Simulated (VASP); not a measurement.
# BiBrO (P4/nmm) in VASP: a series of runs

The runs below take BiBrO through single point, relaxation of cell and atoms, with PBEsol.

All numbers are computed with VASP 6.6.1; they aren't measurements. Logs are shortened: lines on timing, memory, paths and dates and some standing lists are left out, and cuts for length are marked.

## 1. The cell of the first run

Symmetry: P4/nmm, No. 129, tetragonal system. Conventional cell: a = 3.906 Å, b = 3.906 Å, c = 8.281 Å, α = 90.00°, β = 90.00°, γ = 90.00°. Bi (site symmetry 4mm) has 4 O at 2.32 Å and 4 Br at 3.16 Å within 3.2 Å. Br (site symmetry 4mm) has 6 Bi at 3.16 to 4.23 Å and 4 O at 3.41 Å and 8 Br at 3.85 to 3.91 Å within 4.3 Å. Within 3.1 Å of O (site symmetry -4m2) lie 4 Bi at 2.32 Å and 4 O at 2.76 Å.

## 2. Single point, PBEsol

INCAR reads:

```
ALGO = Normal ; EDIFF = 1E-7
ENCUT = 520 ; GGA = PS
ISIF = 2 ; ISMEAR = 0
LASPH = T ; LCHARG = F
LREAL = F ; LWAVE = F
NBANDS = 37 ; NELM = 100
PREC = Accurate ; SIGMA = 0.02
```

KPOINTS reads:

```
k-points
0
Gamma
  8 8 4
```

POSCAR reads:

```
BiBrO
1.0
    3.9059839261      0.0000000000      0.0000000000
    0.0000000000      3.9059839261      0.0000000000
    0.0000000000      0.0000000000      8.2811261385
Bi Br O
2 2 2
Direct
    0.0000000000      0.5000000000      0.1513858438
    0.5000000000      0.0000000000      0.8486141562
    0.0000000000      0.5000000000      0.6621625018
    0.5000000000      0.0000000000      0.3378374982
    0.0000000000      0.0000000000      0.0000000000
    0.5000000000      0.5000000000      0.0000000000
```

Potentials or basis: VASP PAW PBE potentials, release 64 (Bi_d, Br, O).

Started as:

```console
cat potpaw_PBE.64/Bi_d/POTCAR potpaw_PBE.64/Br/POTCAR potpaw_PBE.64/O/POTCAR > POTCAR
mpirun -np 1 vasp_std > vasp.out
```

OUTCAR:

```text
EDIFF = 1E-7
   ENCUT = 520
   GGA = PS
   ISIF = 2
   ISMEAR = 0
   LASPH = T
   LREAL = F
   NELM = 100
   PREC = Accurate

 ion  position               nearest neighbor table
   1  0.000  0.500  0.151-   5 2.32   6 2.32   5 2.32   6 2.32   4 3.16   4 3.16   4 3.16   4 3.16
                             2 3.73   2 3.73   2 3.73   2 3.73
   2  0.500  0.000  0.849-   5 2.32   6 2.32   6 2.32   5 2.32   3 3.16   3 3.16   3 3.16   3 3.16
                             1 3.73   1 3.73   1 3.73   1 3.73
   3  0.000  0.500  0.662-   2 3.16   2 3.16   2 3.16   2 3.16
   4  0.500  0.000  0.338-   1 3.16   1 3.16   1 3.16   1 3.16
   5  0.000  0.000  0.000-   1 2.32   2 2.32   1 2.32   2 2.32
   6  0.500  0.500  0.000-   1 2.32   2 2.32   2 2.32   1 2.32

  LATTYP: Found a simple tetragonal cell.
 ALAT       =     3.9059839261
 C/A-ratio  =     2.1201127028

  Lattice vectors:

 A1 = (   3.9059839261,   0.0000000000,   0.0000000000)
 A2 = (   0.0000000000,   3.9059839261,   0.0000000000)
 A3 = (   0.0000000000,   0.0000000000,   8.2811261385)

Analysis of symmetry for initial positions (statically):
=====================================================================
 Subroutine PRICEL returns:
 Original cell was already a primitive cell.

 Routine SETGRP: Setting up the symmetry group for a
 simple tetragonal supercell.

 Subroutine GETGRP returns: Found 16 space group operations
 (whereof  8 operations were pure point group operations)
 out of a pool of 16 trial point group operations.

The static configuration has the point symmetry D_2d.
 The point group associated with its full space group is D_4h.

Analysis of symmetry for dynamics (positions and initial velocities):
=====================================================================
 Subroutine PRICEL returns:
 Original cell was already a primitive cell.

 Routine SETGRP: Setting up the symmetry group for a
 simple tetragonal supercell.

 Subroutine GETGRP returns: Found 16 space group operations
 (whereof  8 operations were pure point group operations)
 out of a pool of 16 trial point group operations.

The dynamic configuration has the point symmetry D_2d.
 The point group associated with its full space group is D_4h.

 Subroutine INISYM returns: Found 16 space group operations
 (whereof  8 operations are pure point group operations),
 and found     1 'primitive' translations

----------------------------------------------------------------------------------------

                                     Primitive cell

  volume of cell :     126.3427

  direct lattice vectors                    reciprocal lattice vectors
     3.905983926  0.000000000  0.000000000     0.256017439  0.000000000  0.000000000
     0.000000000  3.905983926  0.000000000     0.000000000  0.256017439  0.000000000
     0.000000000  0.000000000  8.281126138     0.000000000  0.000000000  0.120756523

  length of vectors
     3.905983926  3.905983926  8.281126138     0.256017439  0.256017439  0.120756523

  position of ions in fractional coordinates (direct lattice)
     0.000000000  0.500000000  0.151385844
     0.500000000  0.000000000  0.848614156
     0.000000000  0.500000000  0.662162502
     0.500000000  0.000000000  0.337837498
     0.000000000  0.000000000  0.000000000
     0.500000000  0.500000000  0.000000000

  ion indices of the primitive-cell ions
   primitive index   ion index
                 1           1
                 2           2
                 3           3
                 4           4
                 5           5
                 6           6

----------------------------------------------------------------------------------------

 KPOINTS: k-points

Automatic generation of k-mesh.
 Grid dimensions read from file:
 generate k-points for:    8    8    4

 Generating k-lattice:

  Cartesian coordinates                     Fractional coordinates (reciprocal lattice)
     0.032002180  0.000000000  0.000000000     0.125000000  0.000000000  0.000000000
     0.000000000  0.032002180  0.000000000     0.000000000  0.125000000  0.000000000
     0.000000000  0.000000000  0.030189131     0.000000000  0.000000000  0.250000000

  Length of vectors
     0.032002180  0.032002180  0.030189131

  Shift w.r.t. Gamma in fractional coordinates (k-lattice)
     0.000000000  0.000000000  0.000000000

 Subroutine IBZKPT returns following result:
 ===========================================

 Found     45 irreducible k-points:

 Following reciprocal coordinates:
            Coordinates               Weight
  0.000000  0.000000  0.000000      1.000000
  0.125000  0.000000  0.000000      4.000000
  0.250000  0.000000  0.000000      4.000000
  0.375000  0.000000  0.000000      4.000000
  0.500000  0.000000  0.000000      2.000000
  0.125000  0.125000  0.000000      4.000000
[... 16 lines left out ...]
  0.375000  0.125000  0.250000     16.000000
  0.500000  0.125000  0.250000      8.000000
 [... further k-points ...]
   k-points           NKPTS =     45   k-points in BZ     NKDIM =     45   number of bands    NBANDS=     37
   number of dos      NEDOS =    301   number of ions     NIONS =      6
   total plane-waves  NPLWV =  57600
   dimension x,y,z NGX =    30 NGY =   30 NGZ =   64
   dimension x,y,z NGXF=    60 NGYF=   60 NGZF=  128
   ions per type =               2   2   2
   NGX,Y,Z   is equivalent  to a cutoff of  12.77, 12.77, 12.85 a.u.
   NGXF,Y,Z  is equivalent  to a cutoff of  25.54, 25.54, 25.70 a.u.
 SYSTEM =  unknown system
   PREC   = accura    normal or accurate (medium, high low for compatibility)
   ISTART =      0    job   : 0-new  1-cont  2-samecut
   ICHARG =      2    charge: 1-file 2-atom 10-const
   ISPIN  =      1    spin polarized calculation?
   LNONCOLLINEAR =      F non collinear calculations
   LSORBIT =      F    spin-orbit coupling
   LASPH  =      T    aspherical Exc in radial PAW
   ENCUT  =  520.0 eV  38.22 Ry    6.18 a.u.   7.26  7.26 15.40*2*pi/ulx,y,z
   NELM   =    100;   NELMIN=  2; NELMDL= -5     # of ELM steps
   EDIFF  = 0.1E-06   stopping-criterion for ELM
   LREAL  =      F    real-space projection
   EDIFFG = 0.1E-05   stopping-criterion for IOM
   NSW    =      0    number of steps for IOM
   IBRION =     -1    ionic relax: 0-MD 1-quasi-New 2-CG
   NFREE  =      0    steps in history (QN), initial steepest desc. (CG)
   ISIF   =      2    stress and relaxation
   ISYM   =      2    0-nonsym 1-usesym 2-fastsym
   POTIM  = 0.5000    time-step for ionic-motion
   TEBEG  =    0.0;   TEEND  =   0.0 temperature during run
   PSTRESS=    0.0 pullay stress
   NELECT =      56.0000    total number of electrons
   NUPDOWN=      -1.0000    fix difference up-down
   EMIN   =  10.00;   EMAX   =-10.00  energy-range for DOS
   EFERMI =   0.00;   METHOD = LEGACY
   ISMEAR =     0;   SIGMA  =   0.02  broadening in eV -4-tet -1-fermi 0-gaus
   EFERMI_NEDOS =   21; number of points for ismear=-14 and -15
   IALGO  =     38    algorithm
   IMIX   =      4    mixing-type and parameters
     AMIX     =   0.40;   BMIX     =  1.00
     AMIX_MAG =   1.60;   BMIX_MAG =  1.00
  volume/ion in A,a.u.               =      21.06       142.10
  Fermi-wavevector in a.u.,A,eV,Ry     =   1.248209  2.358774 21.198236  1.558026
  Thomas-Fermi vector in A             =   2.382306
   LORBIT       =      0    0 simple, 1 ext, 2 COOP (PROOUT), +10 PAW based schemes
   GGA     = PS    functional components
   LHFCALC =     F    Hartree Fock is set to
   AEXX    =    0.0000 exact exchange contribution
   IVDW    =     0    specifies the selected vdW correction
   LEPSILON=     F    determine dielectric tensor
   LRPA    =     F    only Hartree local field effects (RPA)
 non-spin polarized calculation
 Gauss-broadening in eV      SIGMA  =   0.02
  energy-cutoff  :      520.00
  volume of cell :      126.34
 maximum number of plane-waves:      3428
 NGX is ok and might be reduce to    30
   NGX = 15   NGY = 15   NGZ = 31

 number of electron      56.0000005 magnetization

 Free energy of the ion-electron system (eV)
  ---------------------------------------------------
  ext. energy  EPLUGINS =         0.00000000
  ---------------------------------------------------
  free energy    TOTEN  =       -29.79712707 eV

  energy without entropy =      -29.79712707  energy(sigma->0) =      -29.79712707

 E-fermi :   4.0805     XC(G=0): -10.1168

 val. band max:        3.9024724308   @ k =   0.3750   0.0000   0.5000
 cond. band min:       6.0236034011   @ k =   0.0000   0.0000   0.5000
 fundamental gap:      2.1211309702
 Fermi energy:         4.0805206716

 k-point     1 :       0.0000    0.0000    0.0000
  band No.  band energies     occupation
      1     -18.2114      2.00000
      2     -18.0169      2.00000
      3     -18.0169      2.00000
      4     -18.0092      2.00000
      5     -18.0032      2.00000
      6     -17.9757      2.00000
[... 29 lines left out ...]
     36      11.9608      0.00000
     37      12.0205      0.00000

 k-point     2 :       0.1250    0.0000    0.0000
  band No.  band energies     occupation
      1     -18.2065      2.00000
      2     -18.0169      2.00000
      3     -18.0154      2.00000
      4     -18.0021      2.00000
      5     -18.0004      2.00000
      6     -17.9747      2.00000
[... 29 lines left out ...]
     36      12.1500      0.00000
     37      12.3082      0.00000

 k-point     3 :       0.2500    0.0000    0.0000
  band No.  band energies     occupation
      1     -18.1944      2.00000
      2     -18.0325      2.00000
      3     -18.0138      2.00000
      4     -18.0116      2.00000
      5     -17.9845      2.00000
      6     -17.9835      2.00000
[... 29 lines left out ...]
     36      12.5747      0.00000
     37      13.0377      0.00000
[... 761 lines left out ...]
 k-point    23 :       0.3750    0.1250    0.2500
  band No.  band energies     occupation
      1     -18.1799      2.00000
      2     -18.1072      2.00000
      3     -18.0025      2.00000
      4     -17.9998      2.00000
      5     -17.9869      2.00000
      6     -17.9815      2.00000
[... 29 lines left out ...]
     36      12.9167      0.00000
     37      13.1635      0.00000

 k-point    24 :       0.5000    0.1250    0.2500
  band No.  band energies     occupation
      1     -18.1527      2.00000
      2     -18.1527      2.00000
      3     -17.9936      2.00000
      4     -17.9936      2.00000
      5     -17.9927      2.00000
      6     -17.9927      2.00000
[... 29 lines left out ...]
     36      12.6686      0.00000
     37      13.1750      0.00000

 [... further k-points ...]

------------------------ aborting loop because EDIFF is reached ----------------------------------------

  FORCE on cell =-STRESS in cart. coord.  units (eV):
  Direction    XX          YY          ZZ          XY          YZ          ZX
  --------------------------------------------------------------------------------------
  -------------------------------------------------------------------------------------
  Total        0.0749309      0.0749309      0.0873462      0.0000000      0.0000000      0.0000000
  in kB        0.9502141      0.9502141      1.1076542      0.0000000      0.0000000      0.0000000
  external PRESSURE =       1.0026941 kB  Pullay stress =       0.0000000 kB

 VOLUME and BASIS-vectors are now :
 -----------------------------------------------------------------------------
  energy-cutoff  :      520.00
  volume of cell :      126.34
      direct lattice vectors                 reciprocal lattice vectors
     3.905983926  0.000000000  0.000000000     0.256017439  0.000000000  0.000000000
     0.000000000  3.905983926  0.000000000     0.000000000  0.256017439  0.000000000
     0.000000000  0.000000000  8.281126138     0.000000000  0.000000000  0.120756523

 POSITION                                       TOTAL-FORCE (eV/Angst)
 -----------------------------------------------------------------------------------
      0.00000      1.95299      1.25365        -0.000000      0.000000      0.048477
      1.95299      0.00000      7.02748         0.000000      0.000000     -0.048477
      0.00000      1.95299      5.48345        -0.000000      0.000000     -0.002955
      1.95299      0.00000      2.79767        -0.000000      0.000000      0.002955
      0.00000      0.00000      0.00000        -0.000000     -0.000000      0.000000
      1.95299      1.95299      0.00000        -0.000000      0.000000      0.000000
 -----------------------------------------------------------------------------------
    total drift:                                0.000000      0.000000     -0.000000

  FREE ENERGIE OF THE ION-ELECTRON SYSTEM (eV)
  ---------------------------------------------------
  free  energy   TOTEN  =       -29.7971270743 eV

  energy  without entropy=      -29.7971270743  energy(sigma->0) =      -29.79712707
```

Wall time 1.7 min (1 thread of Intel Xeon 6975P-C (Granite Rapids), shared host); peak memory 0.33 GiB.

Results:

```yaml
Free_energy: -29.7971 eV
Pressure: 0.1 GPa
Largest_force: 0.048 eV/Å
Band_gap_on_the_k_mesh: 2.12 eV (least direct gap 2.34 eV)
```

Forces on the atoms (eV/Å):
```
Bi   0.000  0.000  0.048
Bi   0.000  0.000 -0.048
Br   0.000  0.000 -0.003
Br   0.000  0.000  0.003
O    0.000  0.000  0.000
O    0.000  0.000  0.000
```

Caveat: the PAW data sets were made with another functional, which shifts forces and pressure a little; spin-orbit coupling is left out, which moves the levels of the heavy elements. PBEsol gaps usually lie below the measured ones, often by a third to a half.

## 3. Single point, PBEsol

INCAR reads:

```
SYSTEM = BiBrO
PREC = Accurate
ENCUT = 520
EDIFF = 1E-6
ISMEAR = 0
SIGMA = 0.02
LREAL = .False.
LASPH = .True.
NELM = 100
ALGO = Normal
ISIF = 2
LWAVE = .False.
LCHARG = .False.
GGA = PS
NBANDS = 37
```

KPOINTS reads:

```
Automatic mesh
0
Gamma
  8 8 4
  0 0 0
```

POSCAR is that of step 2.

Potentials or basis: VASP PAW PBE potentials, release 64 (Bi_d, Br, O).

Started as:

```console
cat potpaw_PBE.64/Bi_d/POTCAR potpaw_PBE.64/Br/POTCAR potpaw_PBE.64/O/POTCAR > POTCAR
mpirun -np 1 vasp_std > vasp.out
```

Run time: 93 s. Hardware: 1 thread of Intel Xeon 6975P-C (Granite Rapids), shared host; peak memory 0.33 GiB.

The run converged. Its results:

```
Free energy            : -29.7971 eV
Pressure               : 0.1 GPa
Largest force          : 0.049 eV/Å
Band gap on the k mesh : 2.12 eV (least direct gap 2.34 eV)
```

Forces in eV/Å, atoms in the order of the input:
```
Bi   0.000  0.000  0.049
Bi   0.000  0.000 -0.049
Br   0.000  0.000 -0.003
Br   0.000  0.000  0.003
O    0.000  0.000  0.000
O    0.000  0.000  0.000
```

Levels at points of the mesh, in eV from the valence-band top:
| k point | band 25 | band 26 | band 27 | band 28 | band 29 | band 30 | band 31 | band 32 |
| --- | --- | --- | --- | --- | --- | --- | --- | --- |
| (0.00, 0.00, 0.00) | -0.98 | -0.87 | -0.87 | -0.72 | 2.30 | 3.14 | 4.94 | 4.94 |
| (0.50, 0.00, 0.00) | -0.56 | -0.56 | -0.14 | -0.14 | 4.28 | 4.28 | 4.86 | 4.86 |
| (0.50, 0.50, 0.00) | -0.95 | -0.95 | -0.81 | -0.81 | 3.37 | 3.37 | 5.04 | 5.04 |
| (0.00, 0.00, 0.50) | -0.96 | -0.57 | -0.57 | -0.22 | 2.12 | 2.49 | 4.79 | 4.79 |
| (0.50, 0.00, 0.50) | -0.56 | -0.56 | -0.12 | -0.12 | 4.13 | 4.13 | 4.90 | 4.90 |
| (0.50, 0.50, 0.50) | -1.08 | -1.08 | -0.95 | -0.95 | 3.96 | 3.96 | 5.26 | 5.26 |

Caveat: the PAW data sets were made with another functional, which shifts forces and pressure a little; spin-orbit coupling is left out, which moves the levels of the heavy elements.

(Continued in part 2 of 2.)
